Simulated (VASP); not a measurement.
# HgPd (P4/mmm) in VASP: notebook

HgPd is run at these levels: PBEsol; tasks: single point.

Program: VASP 6.6.1. These are calculated values, not measurements. Logs are shortened: lines on timing, memory, paths and dates and some standing lists are left out, and cuts for length are marked.

## (1) The cell of the first run

The structure is tetragonal, space group P4/mmm (No. 123). Conventional cell: a = 2.948 Å, b = 2.948 Å, c = 3.666 Å, α = 90.00°, β = 90.00°, γ = 90.00°. Hg (site symmetry 4/mmm) has 8 Pd at 2.78 Å and 6 Hg at 2.95 to 3.67 Å within 3.7 Å. Pd (site symmetry 4/mmm) has 8 Hg at 2.78 Å and 6 Pd at 2.95 to 3.67 Å within 3.7 Å.

## (2) Single point, PBEsol (15.93 Å³/atom)

Input file INCAR:

```
ALGO = Normal
EDIFF = 1E-6
ENCUT = 630
GGA = PS
GGA_COMPAT = F
ISIF = 2
ISMEAR = 0
LASPH = T
LCHARG = F
LREAL = F
LWAVE = F
NBANDS = 26
NELM = 120
PREC = Accurate
SIGMA = 0.1
```

Input file KPOINTS:

```
k-points
0
Gamma
  14 14 12
```

Input file POSCAR:

```
HgPd
1.0
    2.9480307495      0.0000000000      0.0000000000
    0.0000000000      2.9480307495      0.0000000000
    0.0000000000      0.0000000000      3.6659636823
Hg Pd
1 1
Direct
    0.0000000000      0.0000000000      0.0000000000
    0.5000000000      0.5000000000      0.5000000000
```

Potentials or basis: VASP PAW PBE potentials, release 64 (Hg_sv_GW, Pd_sv_GW).

Started as:

```
cat potpaw_PBE.64/Hg_sv_GW/POTCAR potpaw_PBE.64/Pd_sv_GW/POTCAR > POTCAR
mpirun -np 1 vasp_std > vasp.out
```

OUTCAR:

```text
EDIFF = 1E-6
   ENCUT = 630
   GGA = PS
   ISIF = 2
   ISMEAR = 0
   LASPH = T
   LREAL = F
   NELM = 120
   PREC = Accurate

 ion  position               nearest neighbor table
   1  0.000  0.000  0.000-   2 2.78   2 2.78   2 2.78   2 2.78   2 2.78   2 2.78   2 2.78   2 2.78

   2  0.500  0.500  0.500-   1 2.78   1 2.78   1 2.78   1 2.78   1 2.78   1 2.78   1 2.78   1 2.78

  LATTYP: Found a simple tetragonal cell.
 ALAT       =     2.9480307495
 C/A-ratio  =     1.2435296623

  Lattice vectors:

 A1 = (   2.9480307495,   0.0000000000,   0.0000000000)
 A2 = (   0.0000000000,   2.9480307495,   0.0000000000)
 A3 = (   0.0000000000,   0.0000000000,   3.6659636823)

Analysis of symmetry for initial positions (statically):
=====================================================================
 Subroutine PRICEL returns:
 Original cell was already a primitive cell.

 Routine SETGRP: Setting up the symmetry group for a
 simple tetragonal supercell.

 Subroutine GETGRP returns: Found 16 space group operations
 (whereof 16 operations were pure point group operations)
 out of a pool of 16 trial point group operations.

The static configuration has the point symmetry D_4h.

Analysis of symmetry for dynamics (positions and initial velocities):
=====================================================================
 Subroutine PRICEL returns:
 Original cell was already a primitive cell.

 Routine SETGRP: Setting up the symmetry group for a
 simple tetragonal supercell.

 Subroutine GETGRP returns: Found 16 space group operations
 (whereof 16 operations were pure point group operations)
 out of a pool of 16 trial point group operations.

The dynamic configuration has the point symmetry D_4h.

 Subroutine INISYM returns: Found 16 space group operations
 (whereof 16 operations are pure point group operations),
 and found     1 'primitive' translations

----------------------------------------------------------------------------------------

                                     Primitive cell

  volume of cell :      31.8605

  direct lattice vectors                    reciprocal lattice vectors
     2.948030749  0.000000000  0.000000000     0.339209488  0.000000000  0.000000000
     0.000000000  2.948030749  0.000000000     0.000000000  0.339209488  0.000000000
     0.000000000  0.000000000  3.665963682     0.000000000  0.000000000  0.272779571

  length of vectors
     2.948030749  2.948030749  3.665963682     0.339209488  0.339209488  0.272779571

  position of ions in fractional coordinates (direct lattice)
     0.000000000  0.000000000  0.000000000
     0.500000000  0.500000000  0.500000000

  ion indices of the primitive-cell ions
   primitive index   ion index
                 1           1
                 2           2

----------------------------------------------------------------------------------------

 KPOINTS: k-points

Automatic generation of k-mesh.
 Grid dimensions read from file:
 generate k-points for:   14   14   12

 Generating k-lattice:

  Cartesian coordinates                     Fractional coordinates (reciprocal lattice)
     0.024229249  0.000000000  0.000000000     0.071428571  0.000000000  0.000000000
     0.000000000  0.024229249  0.000000000     0.000000000  0.071428571  0.000000000
     0.000000000  0.000000000  0.022731631     0.000000000  0.000000000  0.083333333

  Length of vectors
     0.024229249  0.024229249  0.022731631

  Shift w.r.t. Gamma in fractional coordinates (k-lattice)
     0.000000000  0.000000000  0.000000000

 Subroutine IBZKPT returns following result:
 ===========================================

 Found    252 irreducible k-points:

 Following reciprocal coordinates:
            Coordinates               Weight
  0.000000  0.000000  0.000000      1.000000
  0.071429  0.000000  0.000000      4.000000
  0.142857  0.000000  0.000000      4.000000
  0.214286  0.000000  0.000000      4.000000
  0.285714  0.000000  0.000000      4.000000
  0.357143  0.000000  0.000000      4.000000
[... 16 lines left out ...]
  0.285714  0.214286  0.000000      8.000000
  0.357143  0.214286  0.000000      8.000000
 [... further k-points ...]
   k-points           NKPTS =    252   k-points in BZ     NKDIM =    252   number of bands    NBANDS=     26
   number of dos      NEDOS =    301   number of ions     NIONS =      2
   total plane-waves  NPLWV =  17280
   dimension x,y,z NGX =    24 NGY =   24 NGZ =   30
   dimension x,y,z NGXF=    48 NGYF=   48 NGZF=   60
   ions per type =               1   1
   NGX,Y,Z   is equivalent  to a cutoff of  13.53, 13.53, 13.60 a.u.
   NGXF,Y,Z  is equivalent  to a cutoff of  27.07, 27.07, 27.21 a.u.
 SYSTEM =  unknown system
   PREC   = accura    normal or accurate (medium, high low for compatibility)
   ISTART =      0    job   : 0-new  1-cont  2-samecut
   ICHARG =      2    charge: 1-file 2-atom 10-const
   ISPIN  =      1    spin polarized calculation?
   LNONCOLLINEAR =      F non collinear calculations
   LSORBIT =      F    spin-orbit coupling
   LASPH  =      T    aspherical Exc in radial PAW
   ENCUT  =  630.0 eV  46.30 Ry    6.80 a.u.   6.03  6.03  7.50*2*pi/ulx,y,z
   NELM   =    120;   NELMIN=  2; NELMDL= -5     # of ELM steps
   EDIFF  = 0.1E-05   stopping-criterion for ELM
   LREAL  =      F    real-space projection
[... 7 lines left out ...]
   TEBEG  =    0.0;   TEEND  =   0.0 temperature during run
   PSTRESS=    0.0 pullay stress
   NELECT =      38.0000    total number of electrons
   NUPDOWN=      -1.0000    fix difference up-down
   EMIN   =  10.00;   EMAX   =-10.00  energy-range for DOS
   EFERMI =   0.00;   METHOD = LEGACY
   ISMEAR =     0;   SIGMA  =   0.10  broadening in eV -4-tet -1-fermi 0-gaus
   EFERMI_NEDOS =   21; number of points for ismear=-14 and -15
   IALGO  =     38    algorithm
   IMIX   =      4    mixing-type and parameters
     AMIX     =   0.40;   BMIX     =  1.00
     AMIX_MAG =   1.60;   BMIX_MAG =  1.00
  volume/ion in A,a.u.               =      15.93       107.50
  Fermi-wavevector in a.u.,A,eV,Ry     =   1.736142  3.280833 41.010543  3.014190
  Thomas-Fermi vector in A             =   2.809613
   LORBIT       =      0    0 simple, 1 ext, 2 COOP (PROOUT), +10 PAW based schemes
   GGA     = PS    functional components
   LHFCALC =     F    Hartree Fock is set to
   AEXX    =    0.0000 exact exchange contribution
   IVDW    =     0    specifies the selected vdW correction
   LEPSILON=     F    determine dielectric tensor
   LRPA    =     F    only Hartree local field effects (RPA)
 non-spin polarized calculation
 Gauss-broadening in eV      SIGMA  =   0.10
  energy-cutoff  :      630.00
  volume of cell :       31.86
 maximum number of plane-waves:      1160
   NGX = 13   NGY = 13   NGZ = 15

 number of electron      38.0000022 magnetization

 Free energy of the ion-electron system (eV)
  ---------------------------------------------------
  ext. energy  EPLUGINS =         0.00000000
  ---------------------------------------------------
  free energy    TOTEN  =        -5.52260756 eV

  energy without entropy =       -5.52073463  energy(sigma->0) =       -5.52167110

 E-fermi :   9.4102     XC(G=0): -13.6244

 val. band max:        9.3920645420   @ k =   0.1429   0.1429   0.3333
 cond. band min:       9.4281471376   @ k =   0.5000   0.0000   0.2500
 fundamental gap:      0.0360825956
 Fermi energy:         9.4102323571

 k-point     1 :       0.0000    0.0000    0.0000
  band No.  band energies     occupation
      1    -106.1333      2.00000
      2     -74.9243      2.00000
      3     -54.4115      2.00000
      4     -54.4115      2.00000
      5     -54.4088      2.00000
      6     -40.7368      2.00000
[... 18 lines left out ...]
     25      25.2217      0.00000
     26      26.7225      0.00000

 k-point     2 :       0.0714    0.0000    0.0000
  band No.  band energies     occupation
      1    -106.1332      2.00000
      2     -74.9240      2.00000
      3     -54.4146      2.00000
      4     -54.4113      2.00000
      5     -54.4085      2.00000
      6     -40.7363      2.00000
[... 18 lines left out ...]
     25      25.5890      0.00000
     26      26.9223      0.00000

 k-point     3 :       0.1429    0.0000    0.0000
  band No.  band energies     occupation
      1    -106.1330      2.00000
      2     -74.9230      2.00000
      3     -54.4231      2.00000
      4     -54.4106      2.00000
      5     -54.4077      2.00000
      6     -40.7353      2.00000
[... 18 lines left out ...]
     25      25.7227      0.00000
     26      26.0661      0.00000

 k-point     4 :       0.2143    0.0000    0.0000
  band No.  band energies     occupation
      1    -106.1326      2.00000
      2     -74.9215      2.00000
      3     -54.4353      2.00000
      4     -54.4097      2.00000
      5     -54.4066      2.00000
      6     -40.7338      2.00000
[... 18 lines left out ...]
     25      24.9249      0.00000
     26      25.6100      0.00000

 k-point     5 :       0.2857    0.0000    0.0000
  band No.  band energies     occupation
      1    -106.1322      2.00000
      2     -74.9199      2.00000
      3     -54.4489      2.00000
      4     -54.4086      2.00000
      5     -54.4054      2.00000
      6     -40.7321      2.00000
[... 18 lines left out ...]
     25      24.6014      0.00000
     26      25.2983      0.00000

 k-point     6 :       0.3571    0.0000    0.0000
  band No.  band energies     occupation
      1    -106.1319      2.00000
      2     -74.9185      2.00000
      3     -54.4612      2.00000
      4     -54.4077      2.00000
      5     -54.4043      2.00000
      6     -40.7306      2.00000
[... 427 lines left out ...]
 k-point    21 :       0.5000    0.1429    0.0000
  band No.  band energies     occupation
      1    -106.1312      2.00000
      2     -74.9158      2.00000
      3     -54.4717      2.00000
      4     -54.4183      2.00000
      5     -54.4023      2.00000
      6     -40.7415      2.00000
[... 18 lines left out ...]
     25      21.5986      0.00000
     26      22.3689      0.00000

 k-point    22 :       0.2143    0.2143    0.0000
  band No.  band energies     occupation
      1    -106.1319      2.00000
      2     -74.9187      2.00000
      3     -54.4335      2.00000
      4     -54.4335      2.00000
      5     -54.4046      2.00000
      6     -40.7304      2.00000
[... 18 lines left out ...]
     25      25.1144      0.00000
     26      26.1918      0.00000

 k-point    23 :       0.2857    0.2143    0.0000
  band No.  band energies     occupation
      1    -106.1315      2.00000
      2     -74.9171      2.00000
      3     -54.4471      2.00000
      4     -54.4324      2.00000
      5     -54.4034      2.00000
      6     -40.7284      2.00000
[... 18 lines left out ...]
     25      24.0484      0.00000
     26      25.0261      0.00000

 k-point    24 :       0.3571    0.2143    0.0000
  band No.  band energies     occupation
      1    -106.1312      2.00000
      2     -74.9157      2.00000
      3     -54.4593      2.00000
      4     -54.4315      2.00000
      5     -54.4023      2.00000
      6     -40.7267      2.00000
[... 18 lines left out ...]
     25      22.7973      0.00000
     26      23.5685      0.00000

 [... further k-points ...]

------------------------ aborting loop because EDIFF is reached ----------------------------------------

  FORCE on cell =-STRESS in cart. coord.  units (eV):
  Direction    XX          YY          ZZ          XY          YZ          ZX
  --------------------------------------------------------------------------------------
  -------------------------------------------------------------------------------------
  Total        2.1550962      2.1550962      2.1636708      0.0000000     -0.0000000      0.0000000
  in kB      108.3739918    108.3739918    108.8051857      0.0000000     -0.0000000      0.0000000
  external PRESSURE =     108.5177231 kB  Pullay stress =       0.0000000 kB

 VOLUME and BASIS-vectors are now :
 -----------------------------------------------------------------------------
  energy-cutoff  :      630.00
  volume of cell :       31.86
      direct lattice vectors                 reciprocal lattice vectors
     2.948030749  0.000000000  0.000000000     0.339209488  0.000000000  0.000000000
     0.000000000  2.948030749  0.000000000     0.000000000  0.339209488  0.000000000
     0.000000000  0.000000000  3.665963682     0.000000000  0.000000000  0.272779571

 POSITION                                       TOTAL-FORCE (eV/Angst)
 -----------------------------------------------------------------------------------
      0.00000      0.00000      0.00000         0.000000      0.000000      0.000000
      1.47402      1.47402      1.83298         0.000000      0.000000      0.000000
 -----------------------------------------------------------------------------------
    total drift:                                0.000000      0.000000     -0.000000

  FREE ENERGIE OF THE ION-ELECTRON SYSTEM (eV)
  ---------------------------------------------------
  free  energy   TOTEN  =        -5.5226075615 eV

  energy  without entropy=       -5.5207346311  energy(sigma->0) =       -5.52167110
```

Run time: 1.7 min. Hardware: 1 thread of Intel Xeon Platinum 8488C (Sapphire Rapids), shared host; peak memory 0.46 GiB.

Results:

| Quantity | Value |
| --- | --- |
| Free energy | -5.5226 eV |
| Pressure | 10.9 GPa |
| Band gap on the k mesh | zero (bands 19 and 20 overlap by 4.14 eV) |

Levels at points of the mesh, in eV from the Fermi level:
```tsv
k point	band 15	band 16	band 17	band 18	band 19	band 20	band 21	band 22	band 23	band 24
(0.00, 0.00, 0.00)	-3.69	-2.92	-1.56	-1.56	-1.42	2.34	8.44	8.44	8.81	14.81
(0.50, 0.00, 0.00)	-3.89	-3.83	-3.55	-2.66	-2.13	0.33	10.13	10.51	11.22	11.42
(0.50, 0.50, 0.00)	-1.80	-1.70	-1.70	-0.81	-0.20	-0.20	3.72	6.96	10.48	10.80
(0.00, 0.00, 0.50)	-5.96	-4.22	-2.57	-2.57	-2.14	-1.62	13.33	13.33	14.72	15.05
(0.50, 0.00, 0.50)	-3.31	-1.83	-1.77	-1.55	-1.42	-1.10	2.27	4.86	13.25	13.75
(0.50, 0.50, 0.50)	-4.45	-4.45	-1.85	-0.80	1.96	5.60	5.60	6.68	6.68	7.33
```

Caveat: the cell stands under pressure; the PAW data sets were made with another functional, which shifts forces and pressure a little; spin-orbit coupling is left out, which moves the levels of the heavy elements.

## (3) Single point, PBEsol

This run uses another cell than the first one, of 16.95 Å³/atom.

Input file INCAR:

```
SYSTEM = HgPd
PREC = Accurate
ENCUT = 630
EDIFF = 1E-6
ISMEAR = 0
SIGMA = 0.1
LREAL = .False.
LASPH = .True.
NELM = 120
ALGO = Normal
ISIF = 2
LWAVE = .False.
LCHARG = .False.
GGA = PS
NBANDS = 26
GGA_COMPAT = .False.
```

Input file KPOINTS:

```
regular mesh
0
Gamma
  14 14 12
  0 0 0
```

Input file POSCAR:

```
HgPd
1.0
    3.0260000000      0.0000000000      0.0000000000
    0.0000000000      3.0260000000      0.0000000000
    0.0000000000      0.0000000000      3.7020000000
Hg Pd
1 1
Direct
    0.0000000000      0.0000000000      0.0000000000
    0.5000000000      0.5000000000      0.5000000000
```

Potentials or basis: VASP PAW PBE potentials, release 64 (Hg_sv_GW, Pd_sv_GW).

Started as:

```
cat potpaw_PBE.64/Hg_sv_GW/POTCAR potpaw_PBE.64/Pd_sv_GW/POTCAR > POTCAR
mpirun -np 1 vasp_std > vasp.out
```

Run time: 2 min. Hardware: 1 thread of Intel Xeon 6975P-C (Granite Rapids), shared host; peak memory 0.5 GiB.

It converged, with:

* Free energy: -5.5879 eV
* Pressure: -0.1 GPa
* Band gap on the k mesh: zero (bands 19 and 20 overlap by 3.93 eV)

Stress tensor (GPa, compression positive):
```
-0.26  0.00  0.00
 0.00 -0.26  0.00
 0.00  0.00  0.34
```

Levels at points of the mesh, in eV from the Fermi level:
```csv
k point,band 16,band 17,band 18,band 19,band 20,band 21,band 22,band 23
"(0.00, 0.00, 0.00)",-2.77,-1.54,-1.54,-1.41,2.57,8.04,8.04,8.41
"(0.50, 0.00, 0.00)",-3.54,-3.52,-2.50,-2.01,0.18,9.87,10.11,10.97
"(0.50, 0.50, 0.00)",-1.69,-1.69,-0.87,-0.14,-0.14,3.17,6.32,10.25
"(0.00, 0.00, 0.50)",-3.86,-2.43,-2.43,-1.91,-1.59,12.71,12.71,14.07
"(0.50, 0.00, 0.50)",-1.72,-1.57,-1.53,-1.39,-0.93,1.96,4.43,13.11
"(0.50, 0.50, 0.50)",-4.13,-1.72,-0.86,1.54,5.40,5.40,6.38,6.38
```

Caveat: the PAW data sets were made with another functional, which shifts forces and pressure a little; spin-orbit coupling is left out, which moves the levels of the heavy elements.

## (4) Single point, PBEsol (17.46 Å³/atom)

This run uses another cell than the first one, of 17.46 Å³/atom.

Input file INCAR:

```
SYSTEM = HgPd
  PREC = Accurate
  ENCUT = 630
  EDIFF = 1E-6
  ISMEAR = 0
  SIGMA = 0.1
  LREAL = .False.
  LASPH = .True.
  NELM = 120
  ALGO = Normal
  ISIF = 2
  LWAVE = .False.
  LCHARG = .False.
  GGA = PS
  NBANDS = 26
  GGA_COMPAT = .False.
```

Input file KPOINTS:

```
Automatic mesh
0
Gamma
  14 14 12
  0 0 0
```

Input file POSCAR:

```
HgPd
1.0
    3.0392642818      0.0000000000      0.0000000000
    0.0000000000      3.0392642818      0.0000000000
    0.0000000000      0.0000000000      3.7794152859
Hg Pd
1 1
Direct
    0.0000000000      0.0000000000      0.0000000000
    0.5000000000      0.5000000000      0.5000000000
```

Started as:

```
cat potpaw_PBE.64/Hg_sv_GW/POTCAR potpaw_PBE.64/Pd_sv_GW/POTCAR > POTCAR
mpirun -np 1 vasp_std > vasp.out
```

Run time: 3.9 min. Hardware: 1 thread of Intel Xeon Platinum 8488C (Sapphire Rapids), shared host; peak memory 0.51 GiB.

It converged, with:

```yaml
Free_energy: -5.5764 eV
Pressure: -4.1 GPa
Band_gap_on_the_k_mesh: zero (bands 19 and 20 overlap by 3.87 eV)
```

Levels at points of the mesh, in eV from the Fermi level:
```csv
k point,band 15,band 16,band 17,band 18,band 19,band 20,band 21,band 22,band 23,band 24
"(0.00, 0.00, 0.00)",-3.28,-2.68,-1.47,-1.47,-1.31,2.38,7.87,8.15,8.15,14.76
"(0.50, 0.00, 0.00)",-3.55,-3.41,-3.33,-2.33,-1.88,0.26,9.47,9.76,10.59,10.64
"(0.50, 0.50, 0.00)",-1.69,-1.65,-1.65,-0.77,0.04,0.04,3.07,6.26,9.96,10.52
"(0.00, 0.00, 0.50)",-5.33,-3.68,-2.27,-2.27,-1.89,-1.46,12.53,12.53,14.02,14.21
"(0.50, 0.00, 0.50)",-2.95,-1.66,-1.46,-1.46,-1.32,-0.78,1.81,4.29,13.19,13.67
"(0.50, 0.50, 0.50)",-3.91,-3.91,-1.65,-0.76,1.52,5.26,5.26,6.28,6.28,6.79
```

Caveat: the cell stands under tension; the PAW data sets were made with another functional, which shifts forces and pressure a little; spin-orbit coupling is left out, which moves the levels of the heavy elements.

[end of part 1 of 2]

The gap in the log of VASP goes by the Fermi energy; the results here count the filled bands.